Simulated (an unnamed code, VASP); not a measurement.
# AlAs in two plane-wave programs

One calculation is typed for both programs; each brings its own data sets and cutoff. How far apart do they land? The cell comes out of the VASP series on this material, whose earlier steps may have relaxed, scaled or displaced it; both programs get it as it stands.

Program: the unnamed code. Level of theory: plane waves, with VASP 6.6.1 beside it; band structure at HSE06. Results are calculated unless marked as measured.

### Step 1. Set-up

The structure is cubic, space group F-43m (No. 216). The conventional cell has a = 5.661 Å, b = 5.661 Å, c = 5.661 Å, α = 90.00°, β = 90.00°, γ = 90.00°. Al has 4 As at 2.45 Å nearest. Nearest to As lie 4 Al at 2.45 Å. Farther neighbours are not listed.

### Step 2. VASP: band structure, HSE06

Levels along a path test the potential and the projectors away from the mesh points.

Lines of VASP's logs that name or quote its potential files are left out.

File INCAR:

```
SYSTEM = AlAs
PREC = Accurate
ENCUT = 400
EDIFF = 1E-06
NELM = 100
ISMEAR = 0
SIGMA = 0.02
LREAL = .FALSE.
ALGO = Normal
LHFCALC = .TRUE.
AEXX = 0.25
GGA = PE
HFSCREEN = 0.2
LASPH = .TRUE.
NBANDS = 10
PRECFOCK = Fast
LORBIT = 11
LWAVE = .FALSE.
LCHARG = .FALSE.
KPAR = 4
ISIF = 2
```

File POSCAR:

```
AlAs
1.0
    0.0000000000      2.8304000000      2.8304000000
    2.8304000000      0.0000000000      2.8304000000
    2.8304000000      2.8304000000      0.0000000000
Al As
1 1
Direct
    0.0000000000      0.0000000000      0.0000000000
    0.2500000000      0.2500000000      0.2500000000
```

File KPOINTS:

```
Automatic mesh
0
Gamma
4 4 4
0 0 0
```

File KPOINTS_OPT:

```
Line mode
8
Line-mode
Reciprocal
  0.00000000   0.00000000   0.00000000 GAMMA
  0.50000000   0.00000000   0.50000000 X

  0.50000000   0.00000000   0.50000000 X
  0.50000000   0.25000000   0.75000000 W

  0.50000000   0.25000000   0.75000000 W
  0.37500000   0.37500000   0.75000000 K

  0.37500000   0.37500000   0.75000000 K
  0.00000000   0.00000000   0.00000000 GAMMA

  0.00000000   0.00000000   0.00000000 GAMMA
  0.50000000   0.50000000   0.50000000 L

  0.50000000   0.50000000   0.50000000 L
  0.62500000   0.25000000   0.62500000 U

  0.62500000   0.25000000   0.62500000 U
  0.50000000   0.25000000   0.75000000 W

  0.50000000   0.25000000   0.75000000 W
  0.50000000   0.50000000   0.50000000 L

  0.50000000   0.50000000   0.50000000 L
  0.37500000   0.37500000   0.75000000 K

  0.62500000   0.25000000   0.62500000 U
  0.50000000   0.00000000   0.50000000 X
```

PAW data sets: Al and As (PBE family, release 64).

Run with:

```sh
$ mpirun -np 4 vasp_std
```

Numbers of over 12 decimals in the logs are rounded to 6 here.

Output:

```text
[banner, memory and clock lines left out]
running    4 mpi-ranks, on    1 nodes
 distrk:  each k-point on    1 cores,    4 groups
 distr:  one band on    1 cores,    1 groups

 POSCAR found type information on POSCAR AlAs
 POSCAR found :  2 types and       2 ions
 LDA part: xc-table for (Slater+PW92), standard interpolation
 found WAVECAR, reading the header
 POSCAR, INCAR and KPOINTS ok, starting setup
 FFT: planning ... GRIDC
 FFT: planning ... GRID_SOFT
 FFT: planning ... GRID
 reading WAVECAR
 the WAVECAR file was read successfully
 initial charge from wavefunction
 entering main loop
       N       E                     dE             d eps       ncg     rms          rms(c)
DAV:   1    -0.108986933994E+02   -0.10899E+02   -0.72715E-01   212   0.505E+00    0.898E+00
DAV:   2    -0.109018265740E+02   -0.31332E-02   -0.65673E-03   176   0.516E-01    0.580E+00
DAV:   3    -0.109008877372E+02    0.93884E-03   -0.37051E-04   180   0.122E-01    0.347E+00
DAV:   4    -0.109005433246E+02    0.34441E-03   -0.12493E-04   170   0.598E-02    0.203E+00
DAV:   5    -0.109004276344E+02    0.11569E-03   -0.38735E-05   176   0.338E-02    0.117E+00
DAV:   6    -0.109003883227E+02    0.39312E-04   -0.11260E-05   178   0.193E-02    0.673E-01
DAV:   7    -0.109003751868E+02    0.13136E-04   -0.37598E-06   182   0.115E-02    0.383E-01
DAV:   8    -0.109003716451E+02    0.35417E-05   -0.11435E-06   114   0.672E-03    0.224E-01
DAV:   9    -0.109003705658E+02    0.10793E-05   -0.58207E-07    96   0.509E-03    0.127E-01
DAV:  10    -0.109003703058E+02    0.25997E-06   -0.24621E-07    88   0.340E-03
   1 F= -.10900370E+02 E0= -.10900370E+02  d E =-.595590E-16
 Start KPOINTS_OPT (optional k-point list driver)
k-point batch [1-8\80]
       N       E                     dE             ncg
DAV:   1     0.124305543709E+03   -0.79807E+03      160
DAV:   2    -0.527853157638E+02   -0.17709E+03      200
DAV:   3    -0.666189827904E+02   -0.13834E+02      226
DAV:   4    -0.667398084554E+02   -0.12083E+00      192
DAV:   5    -0.667412280644E+02   -0.14196E-02      206
DAV:   6    -0.667412470171E+02   -0.18953E-04      196
DAV:   7    -0.667412477453E+02   -0.72822E-06      204
[...]
k-point batch [73-80\80]
       N       E                     dE             ncg
DAV:   1     0.204159406764E+02   -0.21009E+04      160
DAV:   2    -0.123195095339E+03   -0.14361E+03      200
DAV:   3    -0.130779463251E+03   -0.75844E+01      236
DAV:   4    -0.130863209951E+03   -0.83747E-01      224
DAV:   5    -0.130863762270E+03   -0.55232E-03      228
DAV:   6    -0.130863773072E+03   -0.10802E-04      228
DAV:   7    -0.130863773489E+03   -0.41698E-06      200
```

Hardware: 4 MPI ranks of AMD EPYC 7R43 (Zen 3), shared host.

OUTCAR, selected parts (step 2):

```text
ion  position               nearest neighbor table
   1  0.000  0.000  0.000-   2 2.45   2 2.45   2 2.45   2 2.45
   2  0.250  0.250  0.250-   1 2.45   1 2.45   1 2.45   1 2.45

  LATTYP: Found a face centered cubic cell.
 ALAT       =     5.6608000000

 Subroutine GETGRP returns: Found 24 space group operations
 (whereof 24 operations were pure point group operations)

The static configuration has the point symmetry T_d .

 Found      8 irreducible k-points:

   k-points           NKPTS =      8   k-points in BZ     NKDIM =     64   number of bands    NBANDS=     10

   dimension x,y,z NGX =    28 NGY =   28 NGZ =   28
   dimension x,y,z NGXF=    56 NGYF=   56 NGZF=   56

   ENCUT  =  400.0 eV  29.40 Ry    5.42 a.u.   6.53  6.53  6.53*2*pi/ulx,y,z

   NELECT =       8.0000    total number of electrons

 k-points in reciprocal lattice and weights: Automatic mesh
   0.00000000  0.00000000  0.00000000       0.016
   0.25000000  0.00000000  0.00000000       0.125
   0.50000000  0.00000000  0.00000000       0.062
   0.25000000  0.25000000  0.00000000       0.094
   0.50000000  0.25000000  0.00000000       0.375
  -0.25000000  0.25000000  0.00000000       0.188
   0.50000000  0.50000000  0.00000000       0.047
  -0.25000000  0.50000000  0.25000000       0.094

  exchange ACFDT corr.  =         0.00000000  see jH, gK, PRB 81, 115126

 average (electrostatic) potential at core
       1 -72.2997       2 -45.7634

 E-fermi :   3.5406

 k-point     1 :       0.0000    0.0000    0.0000
  band No.  band energies     occupation
      1      -9.6355      2.00000
      2       3.4313      2.00000
      3       3.4314      2.00000
      4       3.4314      2.00000
      5       6.4175      0.00000
      6       8.6017      0.00000
      7       8.6017      0.00000
      8       8.6017      0.00000
      9      13.3513      0.00000
    ...

 k-point     2 :       0.2500    0.0000    0.0000
  band No.  band energies     occupation
      1      -8.9871      2.00000
      2      -0.2093      2.00000
      3       2.9148      2.00000
      4       2.9148      2.00000
      5       6.9051      0.00000
      6       9.2665      0.00000
      7       9.2665      0.00000
      8      10.9225      0.00000
      9      12.7830      0.00000
    ...

 k-point     3 :       0.5000    0.0000    0.0000
  band No.  band energies     occupation
      1      -8.0299      2.00000
      2      -2.6866      2.00000
      3       2.5294      2.00000
      4       2.5294      2.00000
      5       6.3919      0.00000
      6       9.0003      0.00000
      7       9.0003      0.00000
      8      12.1658      0.00000
      9      15.8390      0.00000
    ...

  Total        0.2573666      0.2573666      0.2573666     -0.0000000      0.0000000     -0.0000000
  in kB        9.0926247      9.0926247      9.0926247     -0.0000000      0.0000000     -0.0000000
  external PRESSURE =       9.0926247 kB  Pullay stress =       0.0000000 kB

  energy-cutoff  :      400.00
  volume of cell :       45.35
      direct lattice vectors                 reciprocal lattice vectors
     0.000000000  2.830400000  2.830400000    -0.176653477  0.176653477  0.176653477
     2.830400000  0.000000000  2.830400000     0.176653477 -0.176653477  0.176653477
     2.830400000  2.830400000  0.000000000     0.176653477  0.176653477 -0.176653477

 POSITION                                       TOTAL-FORCE (eV/Angst)
 -----------------------------------------------------------------------------------
      0.00000      0.00000      0.00000         0.000000      0.000000      0.000000
      1.41520      1.41520      1.41520        -0.000000     -0.000000     -0.000000
 -----------------------------------------------------------------------------------
    total drift:                               -0.000001     -0.000001     -0.000001

  FREE ENERGIE OF THE ION-ELECTRON SYSTEM (eV)
  ---------------------------------------------------
  free  energy   TOTEN  =       -10.9003703058 eV

  energy  without entropy=      -10.9003703058  energy(sigma->0) =      -10.90037031

 total charge
# of ion       s       p       d       tot
------------------------------------------
    1        0.451   0.387   0.000   0.838
    2        1.198   1.746   0.025   2.969
--------------------------------------------------
tot          1.649   2.132   0.025   3.806

[... 3 further parts left out ...]
```

The run ends at a pressure of 0.91 GPa.

(Continued in part 2 of 2.)

[Lines on the potential files, build, host, timing and source positions are cut from VASP's logs without a mark.]

[Logs are printed without paths, hosts, clocks, repeated set-up lines and the standing remarks that a program may print on its own settings, such as how far it seeks lower states.]

[Hosts, paths, dates, database ids (printed as entryN), source tags and the programs' standing remarks are cut or masked in the printed files.]
